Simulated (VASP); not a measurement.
# Ti3AlC2 (xp) (P6_3/mmc) in VASP: further runs

Ti3AlC2 (xp) is run at these levels: PBEsol; tasks: single point.

Program: VASP 6.6.1. These are calculated values, not measurements. Logs are shortened: lines on timing, memory, paths and dates and some standing lists are left out, and cuts for length are marked.

### Step 1. The cell of the first run

The structure is hexagonal, space group P6_3/mmc (No. 194). The conventional cell has a = 3.080 Å, b = 3.080 Å, c = 18.560 Å, α = 90.00°, β = 90.00°, γ = 120.00°. Ti (site symmetry -3m) has 6 C at 2.19 Å within 2.9 Å. Within 2.7 Å of Ti (site symmetry 3m) lie 3 C at 2.07 Å. Al (site symmetry -6m2) has 6 Ti at 2.91 Å and 6 Al at 3.08 Å and 6 C at 3.80 Å within 3.8 Å. C (site symmetry 3m) has 6 Ti at 2.07 to 2.19 Å within 2.7 Å.

### Step 2. Single point, PBEsol

INCAR reads:

```
PREC = Accurate ; ENCUT = 520
EDIFF = 1E-7 ; ISMEAR = 0
SIGMA = 0.1 ; LREAL = F
LASPH = T ; NELM = 100
ALGO = Normal ; ISIF = 2
LWAVE = F ; LCHARG = T
GGA = PS ; LELF = T
LVHAR = T ; NBANDS = 59
```

KPOINTS reads:

```
Automatic mesh
0
Gamma
  15 15 2
```

POSCAR reads:

```
Ti3AlC2
1.0
    3.0799999979      0.0000000000      0.0000000000
   -1.5399999989      2.6673582418      0.0000000000
    0.0000000000      0.0000000000     18.5600000000
Ti Al C
6 2 4
Direct
    0.0000000000      0.0000000000      0.0000000000
    0.0000000000      0.0000000000      0.5000000000
    0.3333333333      0.6666666667      0.1262048594
    0.6666666667      0.3333333333      0.6262048594
    0.3333333333      0.6666666667      0.3737951406
    0.6666666667      0.3333333333      0.8737951406
    0.0000000000      0.0000000000      0.2500000000
    0.0000000000      0.0000000000      0.7500000000
    0.3333333333      0.6666666667      0.5690659521
    0.6666666667      0.3333333333      0.0690659521
    0.3333333333      0.6666666667      0.9309340479
    0.6666666667      0.3333333333      0.4309340479
```

Potentials or basis: VASP PAW PBE potentials, release 64 (Ti_sv, Al, C).

Started as:

```console
$ cat potpaw_PBE.64/Ti_sv/POTCAR potpaw_PBE.64/Al/POTCAR potpaw_PBE.64/C/POTCAR > POTCAR
$ mpirun -np 1 vasp_std > vasp.out
```

OUTCAR:

```text
PREC = Accurate
   ENCUT = 520
   EDIFF = 1E-7
   ISMEAR = 0
   LREAL = F
   LASPH = T
   NELM = 100
   ISIF = 2
   GGA = PS

 ion  position               nearest neighbor table
   1  0.000  0.000  0.000-  10 2.19  11 2.19  11 2.19  10 2.19  10 2.19  11 2.19
   2  0.000  0.000  0.500-   9 2.19  12 2.19   9 2.19  12 2.19  12 2.19   9 2.19
   3  0.333  0.667  0.126-  10 2.07  10 2.07  10 2.07   7 2.91   7 2.91   7 2.91
   4  0.667  0.333  0.626-   9 2.07   9 2.07   9 2.07   8 2.91   8 2.91   8 2.91
   5  0.333  0.667  0.374-  12 2.07  12 2.07  12 2.07   7 2.91   7 2.91   7 2.91
   6  0.667  0.333  0.874-  11 2.07  11 2.07  11 2.07   8 2.91   8 2.91   8 2.91
   7  0.000  0.000  0.250-   3 2.91   5 2.91   3 2.91   5 2.91   3 2.91   5 2.91
   8  0.000  0.000  0.750-   4 2.91   6 2.91   4 2.91   6 2.91   4 2.91   6 2.91
   9  0.333  0.667  0.569-   4 2.07   4 2.07   4 2.07   2 2.19   2 2.19   2 2.19
  10  0.667  0.333  0.069-   3 2.07   3 2.07   3 2.07   1 2.19   1 2.19   1 2.19
  11  0.333  0.667  0.931-   6 2.07   6 2.07   6 2.07   1 2.19   1 2.19   1 2.19
  12  0.667  0.333  0.431-   5 2.07   5 2.07   5 2.07   2 2.19   2 2.19   2 2.19

  LATTYP: Found a hexagonal cell.
 ALAT       =     3.0799999979
 C/A-ratio  =     6.0259740301

  Lattice vectors:

 A1 = (   3.0799999979,   0.0000000000,   0.0000000000)
 A2 = (  -1.5399999989,   2.6673582418,   0.0000000000)
 A3 = (   0.0000000000,   0.0000000000,  18.5600000000)

Analysis of symmetry for initial positions (statically):
=====================================================================
 Subroutine PRICEL returns:
 Original cell was already a primitive cell.

 Routine SETGRP: Setting up the symmetry group for a
 hexagonal supercell.

 Subroutine GETGRP returns: Found 24 space group operations
 (whereof 12 operations were pure point group operations)
 out of a pool of 24 trial point group operations.

The static configuration has the point symmetry D_3d.
 The point group associated with its full space group is D_6h.

Analysis of symmetry for dynamics (positions and initial velocities):
=====================================================================
 Subroutine PRICEL returns:
 Original cell was already a primitive cell.

 Routine SETGRP: Setting up the symmetry group for a
 hexagonal supercell.

 Subroutine GETGRP returns: Found 24 space group operations
 (whereof 12 operations were pure point group operations)
 out of a pool of 24 trial point group operations.

The dynamic configuration has the point symmetry D_3d.
 The point group associated with its full space group is D_6h.
[... 127 lines left out ...]
   POTIM  = 0.5000    time-step for ionic-motion
   TEBEG  =    0.0;   TEEND  =   0.0 temperature during run
   PSTRESS=    0.0 pullay stress
   NELECT =      94.0000    total number of electrons
   NUPDOWN=      -1.0000    fix difference up-down
   EMIN   =  10.00;   EMAX   =-10.00  energy-range for DOS
   EFERMI =   0.00;   METHOD = LEGACY
   ISMEAR =     0;   SIGMA  =   0.10  broadening in eV -4-tet -1-fermi 0-gaus
   EFERMI_NEDOS =   21; number of points for ismear=-14 and -15
   IALGO  =     38    algorithm
   IMIX   =      4    mixing-type and parameters
     AMIX     =   0.40;   BMIX     =  1.00
     AMIX_MAG =   1.60;   BMIX_MAG =  1.00
  volume/ion in A,a.u.               =      12.71        85.75
  Fermi-wavevector in a.u.,A,eV,Ry     =   1.393309  2.632972 26.413125  1.941310
  Thomas-Fermi vector in A             =   2.516968
   LORBIT       =      0    0 simple, 1 ext, 2 COOP (PROOUT), +10 PAW based schemes
   GGA     = PS    functional components
   LHFCALC =     F    Hartree Fock is set to
   AEXX    =    0.0000 exact exchange contribution
   IVDW    =     0    specifies the selected vdW correction
   LEPSILON=     F    determine dielectric tensor
   LRPA    =     F    only Hartree local field effects (RPA)
 non-spin polarized calculation
 Gauss-broadening in eV      SIGMA  =   0.10
  energy-cutoff  :      520.00
  volume of cell :      152.48
 maximum number of plane-waves:      4126
 NGX is ok and might be reduce to    24
   NGX = 11   NGY = 11   NGZ = 69

 number of electron      93.9999980 magnetization

 Free energy of the ion-electron system (eV)
  ---------------------------------------------------
  ext. energy  EPLUGINS =         0.00000000
  ---------------------------------------------------
  free energy    TOTEN  =      -106.75431860 eV

  energy without entropy =     -106.73139992  energy(sigma->0) =     -106.74285926

 E-fermi :   8.2498     XC(G=0): -11.8328

 val. band max:        8.2216208818   @ k =   0.2000   0.1333   0.0000
 cond. band min:       8.2498578936   @ k =   0.2667   0.2000   0.0000
 fundamental gap:      0.0282370118
 Fermi energy:         8.2497814225

 k-point     1 :       0.0000    0.0000    0.0000
  band No.  band energies     occupation
      1     -48.0841      2.00000
      2     -48.0841      2.00000
      3     -48.0307      2.00000
      4     -48.0306      2.00000
      5     -47.9963      2.00000
      6     -47.9963      2.00000
[... 1477 lines left out ...]
     58      11.1745      0.00000
     59      11.2212      0.00000

 [... further k-points ...]
[... 5 lines left out ...]
  --------------------------------------------------------------------------------------
  -------------------------------------------------------------------------------------
  Total       -3.9929437     -3.9929437     -2.0094810     -0.0000000     -0.0000000      0.0000000
  in kB      -41.9559673    -41.9559673    -21.1146771     -0.0000000     -0.0000000      0.0000000
  external PRESSURE =     -35.0088706 kB  Pullay stress =       0.0000000 kB

 VOLUME and BASIS-vectors are now :
 -----------------------------------------------------------------------------
  energy-cutoff  :      520.00
  volume of cell :      152.48
      direct lattice vectors                 reciprocal lattice vectors
     3.079999998  0.000000000  0.000000000     0.324675325  0.187451386  0.000000000
    -1.539999999  2.667358242  0.000000000     0.000000000  0.374902772  0.000000000
     0.000000000  0.000000000 18.560000000     0.000000000  0.000000000  0.053879310

 POSITION                                       TOTAL-FORCE (eV/Angst)
 -----------------------------------------------------------------------------------
      0.00000      0.00000      0.00000         0.000000     -0.000000     -0.000000
      0.00000      0.00000      9.28000         0.000000     -0.000000     -0.000000
     -0.00000      1.77824      2.34236        -0.000000      0.000000      0.017495
      1.54000      0.88912     11.62236         0.000000     -0.000000      0.017495
     -0.00000      1.77824      6.93764        -0.000000     -0.000000     -0.017495
      1.54000      0.88912     16.21764         0.000000     -0.000000     -0.017495
      0.00000      0.00000      4.64000         0.000000     -0.000000     -0.000000
      0.00000      0.00000     13.92000         0.000000     -0.000000     -0.000000
     -0.00000      1.77824     10.56186        -0.000000      0.000000     -0.002958
      1.54000      0.88912      1.28186         0.000000     -0.000000     -0.002958
     -0.00000      1.77824     17.27814        -0.000000      0.000000      0.002958
      1.54000      0.88912      7.99814         0.000000     -0.000000      0.002958
 -----------------------------------------------------------------------------------
    total drift:                                0.000000     -0.000000      0.000000

  FREE ENERGIE OF THE ION-ELECTRON SYSTEM (eV)
  ---------------------------------------------------
  free  energy   TOTEN  =      -106.7543186027 eV

  energy  without entropy=     -106.7313999229  energy(sigma->0) =     -106.74285926
```

Wall time 14 min (1 thread of Intel Xeon Platinum 8259CL at 2.50GHz (Skylake/Cascade Lake), shared host); peak memory 0.5 GiB.

What came out:

| Property | Result |
| --- | --- |
| Free energy | -106.7543 eV |
| Pressure | -3.5 GPa |
| Largest force | 0.017 eV/Å |
| Band gap on the k mesh | zero (band 47 reaches 9.00 eV, above the bottom of band 48 at 7.37 eV) |

Forces on the atoms (eV/Å):
```
Ti   0.000  0.000  0.000
Ti   0.000  0.000  0.000
Ti   0.000  0.000  0.017
Ti   0.000  0.000  0.017
Ti   0.000  0.000 -0.017
Ti   0.000  0.000 -0.017
Al   0.000  0.000  0.000
Al   0.000  0.000  0.000
C    0.000  0.000 -0.003
C    0.000  0.000 -0.003
C    0.000  0.000  0.003
C    0.000  0.000  0.003
```

Levels at points of the mesh, in eV from the Fermi level:
```csv
k point,band 44,band 45,band 46,band 47,band 48,band 49,band 50,band 51,band 52,band 53
"(0.00, 0.00, 0.00)",-1.05,0.68,0.68,0.69,0.69,0.70,0.81,1.77,1.77,1.79
"(0.00, 0.00, 0.50)",-1.33,0.69,0.69,0.69,0.69,0.76,0.76,1.78,1.78,1.78
```

Caveat: the PAW data sets were made with another functional, which shifts forces and pressure a little.

### Step 3. Single point, PBEsol

INCAR reads:

```
SYSTEM = Ti3AlC2
ALGO = Normal
EDIFF = 1E-6
ENCUT = 520
GGA = PS
ISIF = 2
ISMEAR = 0
LASPH = .TRUE.
LCHARG = .FALSE.
LREAL = .FALSE.
LWAVE = .FALSE.
NBANDS = 59
NELM = 100
PREC = Accurate
SIGMA = 0.1
```

KPOINTS reads:

```
k-points
0
G
  15 15 2
  0 0 0
```

POSCAR is that of step 2.

Potentials or basis: VASP PAW PBE potentials, release 64 (Ti_sv, Al, C).

Started as:

```console
$ cat potpaw_PBE.64/Ti_sv/POTCAR potpaw_PBE.64/Al/POTCAR potpaw_PBE.64/C/POTCAR > POTCAR
$ mpirun -np 1 vasp_std > vasp.out
```

Wall time 10 min (1 thread of Intel Xeon Platinum 8259CL at 2.50GHz (Skylake/Cascade Lake), shared host); peak memory 0.5 GiB.

It converged, with:

```yaml
Free_energy: -106.7543 eV
Pressure: -3.5 GPa
Largest_force: 0.018 eV/Å
Band_gap_on_the_k_mesh: zero (band 47 reaches 9.00 eV, above the bottom of band 48 at 7.37 eV)
```

Forces on the atoms (eV/Å):
```
Ti   0.000  0.000  0.000
Ti   0.000  0.000  0.000
Ti   0.000  0.000  0.018
Ti   0.000  0.000  0.018
Ti   0.000  0.000 -0.018
Ti   0.000  0.000 -0.018
Al   0.000  0.000  0.000
Al   0.000  0.000  0.000
C    0.000  0.000 -0.003
C    0.000  0.000 -0.003
C    0.000  0.000  0.003
C    0.000  0.000  0.003
```

Stress tensor (GPa, compression positive):
```
-4.19  0.00  0.00
 0.00 -4.19  0.00
 0.00  0.00 -2.11
```

Levels at points of the mesh, in eV from the Fermi level:
```csv
k point,band 45,band 46,band 47,band 48,band 49,band 50,band 51,band 52
"(0.00, 0.00, 0.00)",0.68,0.68,0.69,0.69,0.70,0.81,1.77,1.77
"(0.00, 0.00, 0.50)",0.69,0.69,0.69,0.69,0.76,0.76,1.78,1.78
```

Caveat: the PAW data sets were made with another functional, which shifts forces and pressure a little.
